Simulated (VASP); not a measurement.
# SrZn2 (Fm-3m) in VASP: further runs

The runs below take SrZn2 through single point, relaxation of cell and atoms, with PBE.

Everything below comes from runs of VASP 6.6.1. Logs are shortened: lines on timing, memory, paths and dates and some standing lists are left out, and cuts for length are marked.

### 1 The cell of the first run

The structure is cubic, space group Fm-3m (No. 225). Conventional cell: a = 7.310 Å, b = 7.310 Å, c = 7.310 Å, α = 90.00°, β = 90.00°, γ = 90.00°. Around Sr (site symmetry m-3m) lie 8 Zn at 3.17 Å. Zn (site symmetry -43m) is surrounded by 4 Sr at 3.17 Å.

The cell was built by a generator and needn't be a form met in nature.

### 2 Single point, PBE (species swapped into the Si2Ni type (Fm-3m, No. 225))

INCAR

```
SYSTEM = SrZn2
  ALGO = Normal
  EDIFF = 1E-6
  ENCUT = 520
  GGA = PE
  ISIF = 2
  ISMEAR = 0
  LASPH = .True.
  LCHARG = .True.
  LELF = .True.
  LREAL = .False.
  LVHAR = .True.
  LWAVE = .False.
  NBANDS = 24
  NELM = 100
  PREC = Accurate
  SIGMA = 0.1
```

KPOINTS

```
k-points
0
Gamma
  6 6 6
  0 0 0
```

POSCAR

```
SrZn2
1.0
    0.0000000000      3.6548766705      3.6548766705
    3.6548766705      0.0000000000      3.6548766705
    3.6548766705      3.6548766705      0.0000000000
Sr Zn
1 2
Direct
    0.0000000000      0.0000000000      0.0000000000
    0.2500000000      0.2500000000      0.2500000000
    0.7500000000      0.7500000000      0.7500000000
```

Potentials or basis: VASP PAW PBE potentials, release 64 (Sr_sv, Zn).

Launch:

```
cat potpaw_PBE.64/Sr_sv/POTCAR potpaw_PBE.64/Zn/POTCAR > POTCAR
mpirun -np 1 vasp_std > vasp.out
```

OUTCAR:

```text
SYSTEM = SrZn2
   EDIFF = 1E-6
   ENCUT = 520
   GGA = PE
   ISIF = 2
   ISMEAR = 0
   LASPH = .True.
   LREAL = .False.
   NELM = 100
   PREC = Accurate

 ion  position               nearest neighbor table
   1  0.000  0.000  0.000-   3 3.17   3 3.17   3 3.17   2 3.17   3 3.17   2 3.17   2 3.17   2 3.17

   2  0.250  0.250  0.250-   1 3.17   1 3.17   1 3.17   1 3.17
   3  0.750  0.750  0.750-   1 3.17   1 3.17   1 3.17   1 3.17

  LATTYP: Found a face centered cubic cell.
 ALAT       =     7.3097533410

  Lattice vectors:

 A1 = (   0.0000000000,   3.6548766705,   3.6548766705)
 A2 = (   3.6548766705,   0.0000000000,   3.6548766705)
 A3 = (   3.6548766705,   3.6548766705,   0.0000000000)

Analysis of symmetry for initial positions (statically):
=====================================================================
 Subroutine PRICEL returns:
 Original cell was already a primitive cell.

 Routine SETGRP: Setting up the symmetry group for a
 face centered cubic supercell.

 Subroutine GETGRP returns: Found 48 space group operations
 (whereof 48 operations were pure point group operations)
 out of a pool of 48 trial point group operations.

The static configuration has the point symmetry O_h .

Analysis of symmetry for dynamics (positions and initial velocities):
=====================================================================
 Subroutine PRICEL returns:
 Original cell was already a primitive cell.

 Routine SETGRP: Setting up the symmetry group for a
 face centered cubic supercell.

 Subroutine GETGRP returns: Found 48 space group operations
 (whereof 48 operations were pure point group operations)
 out of a pool of 48 trial point group operations.

The dynamic configuration has the point symmetry O_h .

 Subroutine INISYM returns: Found 48 space group operations
 (whereof 48 operations are pure point group operations),
 and found     1 'primitive' translations

----------------------------------------------------------------------------------------

                                     Primitive cell

  volume of cell :      97.6446

  direct lattice vectors                    reciprocal lattice vectors
[... 75 lines left out ...]
   LNONCOLLINEAR =      F non collinear calculations
   LSORBIT =      F    spin-orbit coupling
   LASPH  =      T    aspherical Exc in radial PAW
   ENCUT  =  520.0 eV  38.22 Ry    6.18 a.u.   9.61  9.61  9.61*2*pi/ulx,y,z
   NELM   =    100;   NELMIN=  2; NELMDL= -5     # of ELM steps
   EDIFF  = 0.1E-05   stopping-criterion for ELM
   LREAL  =      F    real-space projection
   EDIFFG = 0.1E-04   stopping-criterion for IOM
   NSW    =      0    number of steps for IOM
   IBRION =     -1    ionic relax: 0-MD 1-quasi-New 2-CG
   NFREE  =      0    steps in history (QN), initial steepest desc. (CG)
   ISIF   =      2    stress and relaxation
   ISYM   =      2    0-nonsym 1-usesym 2-fastsym
   POTIM  = 0.5000    time-step for ionic-motion
   TEBEG  =    0.0;   TEEND  =   0.0 temperature during run
   PSTRESS=    0.0 pullay stress
   NELECT =      34.0000    total number of electrons
   NUPDOWN=      -1.0000    fix difference up-down
   EMIN   =  10.00;   EMAX   =-10.00  energy-range for DOS
   EFERMI =   0.00;   METHOD = LEGACY
   ISMEAR =     0;   SIGMA  =   0.10  broadening in eV -4-tet -1-fermi 0-gaus
   EFERMI_NEDOS =   21; number of points for ismear=-14 and -15
   IALGO  =     38    algorithm
   IMIX   =      4    mixing-type and parameters
     AMIX     =   0.40;   BMIX     =  1.00
     AMIX_MAG =   1.60;   BMIX_MAG =  1.00
  volume/ion in A,a.u.               =      32.55       219.65
  Fermi-wavevector in a.u.,A,eV,Ry     =   1.151733  2.176459 18.047972  1.326488
  Thomas-Fermi vector in A             =   2.288389
   LORBIT       =      0    0 simple, 1 ext, 2 COOP (PROOUT), +10 PAW based schemes
   GGA     = PE    functional components
   LHFCALC =     F    Hartree Fock is set to
   AEXX    =    0.0000 exact exchange contribution
   IVDW    =     0    specifies the selected vdW correction
   LEPSILON=     F    determine dielectric tensor
   LRPA    =     F    only Hartree local field effects (RPA)
 non-spin polarized calculation
 Gauss-broadening in eV      SIGMA  =   0.10
  energy-cutoff  :      520.00
  volume of cell :       97.64
 maximum number of plane-waves:      2685
 NGX is ok and might be reduce to    40
   NGX = 19   NGY = 19   NGZ = 19

 number of electron      34.0000000 magnetization

 Free energy of the ion-electron system (eV)
  ---------------------------------------------------
  ext. energy  EPLUGINS =         0.00000000
  ---------------------------------------------------
  free energy    TOTEN  =        -3.06637002 eV

  energy without entropy =       -3.05439463  energy(sigma->0) =       -3.06038232

 E-fermi :   1.0120     XC(G=0):  -8.3510

 val. band max:        0.9909637261   @ k =   0.5000   0.3333   0.1667
 cond. band min:       1.0297757410   @ k =   0.0000   0.0000   0.0000
 fundamental gap:      0.0388120149
 Fermi energy:         1.0119849062

 k-point     1 :       0.0000    0.0000    0.0000
  band No.  band energies     occupation
      1     -34.9533      2.00000
      2     -16.9956      2.00000
      3     -16.9956      2.00000
      4     -16.9956      2.00000
      5      -6.3211      2.00000
      6      -6.3211      2.00000
[... 421 lines left out ...]
     23       5.1779      0.00000
     24       7.5908      0.00000

------------------------ aborting loop because EDIFF is reached ----------------------------------------

  FORCE on cell =-STRESS in cart. coord.  units (eV):
  Direction    XX          YY          ZZ          XY          YZ          ZX
  --------------------------------------------------------------------------------------
  -------------------------------------------------------------------------------------
  Total        0.0950811      0.0950811      0.0950811      0.0000000      0.0000000      0.0000000
  in kB        1.5601146      1.5601146      1.5601146      0.0000000      0.0000000      0.0000000
  external PRESSURE =       1.5601146 kB  Pullay stress =       0.0000000 kB

 VOLUME and BASIS-vectors are now :
 -----------------------------------------------------------------------------
  energy-cutoff  :      520.00
  volume of cell :       97.64
      direct lattice vectors                 reciprocal lattice vectors
     0.000000000  3.654876671  3.654876671    -0.136803522  0.136803522  0.136803522
     3.654876671  0.000000000  3.654876671     0.136803522 -0.136803522  0.136803522
     3.654876671  3.654876671  0.000000000     0.136803522  0.136803522 -0.136803522

 POSITION                                       TOTAL-FORCE (eV/Angst)
 -----------------------------------------------------------------------------------
      0.00000      0.00000      0.00000        -0.000000     -0.000000      0.000000
      1.82744      1.82744      1.82744        -0.000000     -0.000000     -0.000000
      5.48232      5.48232      5.48232         0.000000      0.000000      0.000000
 -----------------------------------------------------------------------------------
    total drift:                               -0.000000     -0.000000      0.000000

  FREE ENERGIE OF THE ION-ELECTRON SYSTEM (eV)
  ---------------------------------------------------
  free  energy   TOTEN  =        -3.0663700168 eV

  energy  without entropy=       -3.0543946289  energy(sigma->0) =       -3.06038232
```

stdout:

```text
POSCAR found type information on POSCAR SrZn
 POSCAR found :  2 types and       3 ions
 scaLAPACK will be used
 LDA part: xc-table for (Slater+PW92), standard interpolation
 POSCAR, INCAR and KPOINTS ok, starting setup
 FFT: planning ... GRIDC
 FFT: planning ... GRID_SOFT
 FFT: planning ... GRID
 WAVECAR not read
 entering main loop
```

Run time: 26 s. Hardware: 1 thread of Intel Xeon 6975P-C (Granite Rapids), shared host; peak memory 0.25 GiB.

Results:

- Free energy: -3.0664 eV
- Pressure: 0.2 GPa
- Band gap on the k mesh: none (metal or under the smearing width)

### 3 Relaxation of cell and atoms, PBE (species swapped into the Si2Ni type (Fm-3m, No. 225))

INCAR

```
SYSTEM = SrZn2
ALGO = Normal
EDIFF = 1E-6
EDIFFG = -0.04
ENCUT = 600
GGA = PE
IBRION = 2
ISIF = 3
ISMEAR = 0
LASPH = .True.
LCHARG = .False.
LREAL = .False.
LWAVE = .False.
NELM = 100
NSW = 90
PREC = Accurate
SIGMA = 0.1
```

KPOINTS is that of step 2.

POSCAR

```
SrZn2
1.0
    0.0000000000      3.0663489800      3.0663489800
    3.0663489800      0.0000000000      3.0663489800
    3.0663489800      3.0663489800      0.0000000000
Sr Zn
1 2
Direct
    0.0000000000      0.0000000000      0.0000000000
    0.2500000000      0.2500000000      0.2500000000
    0.7500000000      0.7500000000      0.7500000000
```

Potentials or basis: VASP PAW PBE potentials, release 64 (Sr_sv, Zn).

Launch:

```
cat potpaw_PBE.64/Sr_sv/POTCAR potpaw_PBE.64/Zn/POTCAR > POTCAR
mpirun -np 1 vasp_std > vasp.out
```

Wall time 69 s (1 thread of Intel Xeon 6975P-C (Granite Rapids), shared host); peak memory 0.22 GiB.

Results (log left out):

```yaml
Free_energy: -3.0534 eV
Relaxed_volume: 32.58 Å³/atom
Relaxed_cell: a = 5.171 Å, b = 5.171 Å, c = 5.171 Å, α = 60.00°, β = 60.00°, γ = 60.00°
Space_group_after_relaxing_to_0.05_Å: Fm-3m (No. 225)
Energy_gained_by_relaxing: 778.3 meV/atom
Ionic_steps: 5
Pressure_after_relaxing: 0.0 GPa
Band_gap_on_the_k_mesh: none (metal or under the smearing width)
```

Step by step:
| step | energy change (eV) | largest force (eV/Å) | pressure (GPa) | volume (Å³) |
| --- | --- | --- | --- | --- |
| 1 | 0.0000 | 0.0000 | 29.68 | 57.66 |
| 2 | -2.3194 | 0.0000 | 1.09 | 92.77 |
| 3 | -2.3315 | 0.0000 | 0.46 | 95.34 |
| 4 | -2.3302 | 0.0000 | -0.51 | 100.63 |
| 5 | -2.3349 | 0.0000 | -0.02 | 97.75 |

Final structure:
```cif
data_structure
_symmetry_space_group_name_H-M 'P 1'
_symmetry_Int_Tables_number 1
_cell_length_a 5.1706
_cell_length_b 5.1706
_cell_length_c 5.1706
_cell_angle_alpha 60.000
_cell_angle_beta 60.000
_cell_angle_gamma 60.000
_cell_volume 97.75
loop_
_atom_site_label
_atom_site_type_symbol
_atom_site_fract_x
_atom_site_fract_y
_atom_site_fract_z
_atom_site_occupancy
Sr1 Sr 0.00000 0.00000 0.00000 1
Zn1 Zn 0.25000 0.25000 0.25000 1
Zn2 Zn 0.75000 0.75000 0.75000 1
```

Levels at points of the mesh, in eV from the Fermi level:
| k point | band 13 | band 14 | band 15 | band 16 | band 17 | band 18 | band 19 | band 20 | band 21 |
| --- | --- | --- | --- | --- | --- | --- | --- | --- | --- |
| (0.00, 0.00, 0.00) | -7.11 | -7.11 | -5.97 | -0.60 | 0.02 | 0.02 | 0.02 | 3.13 | 3.13 |
| (0.50, 0.00, 0.00) | -7.21 | -7.21 | -4.32 | -3.68 | 0.59 | 0.59 | 1.82 | 2.39 | 2.56 |
| (0.50, 0.50, 0.00) | -7.17 | -7.11 | -3.74 | -2.97 | -1.83 | 0.51 | 0.51 | 2.69 | 3.01 |

Caveat: the volume moved by over 15 % at a fixed basis, so the end points are rough.

### 4 Single point, PBE (species swapped into the Si2Ni type (Fm-3m, No. 225))

INCAR

```
SYSTEM = SrZn2
PREC = Accurate
ENCUT = 520
EDIFF = 1E-7
ISMEAR = 0
SIGMA = 0.1
LREAL = .False.
LASPH = .True.
NELM = 100
ALGO = Normal
ISIF = 2
LWAVE = .False.
LCHARG = .True.
GGA = PE
LELF = .True.
LVHAR = .True.
NBANDS = 24
```

KPOINTS

```
regular mesh
0
Gamma
  6 6 6
  0 0 0
```

POSCAR is that of step 3.

Launch:

```
cat potpaw_PBE.64/Sr_sv/POTCAR potpaw_PBE.64/Zn/POTCAR > POTCAR
mpirun -np 1 vasp_std > vasp.out
```

It took 14 s on 1 thread of Intel Xeon 6975P-C (Granite Rapids), shared host; peak memory 0.18 GiB.

It converged, with:

| Quantity | Value |
| --- | --- |
| Free energy | -0.7188 eV |
| Pressure | 29.7 GPa |
| Band gap on the k mesh | none (metal or under the smearing width) |

Levels at points of the mesh, in eV from the Fermi level:
```
           k point  band 14  band 15  band 16  band 17  band 18  band 19  band 20  band 21
(0.00, 0.00, 0.00)    -7.31    -7.31    -0.42    -0.42    -0.42     2.07     4.20     4.20
(0.50, 0.00, 0.00)    -7.48    -5.06    -3.28     0.43     0.43     3.90     3.93     4.63
(0.50, 0.50, 0.00)    -7.32    -2.93    -2.92    -2.73     1.45     1.45     4.38     4.38
```

Caveat: the pressure on the cell as given is tens of GPa.
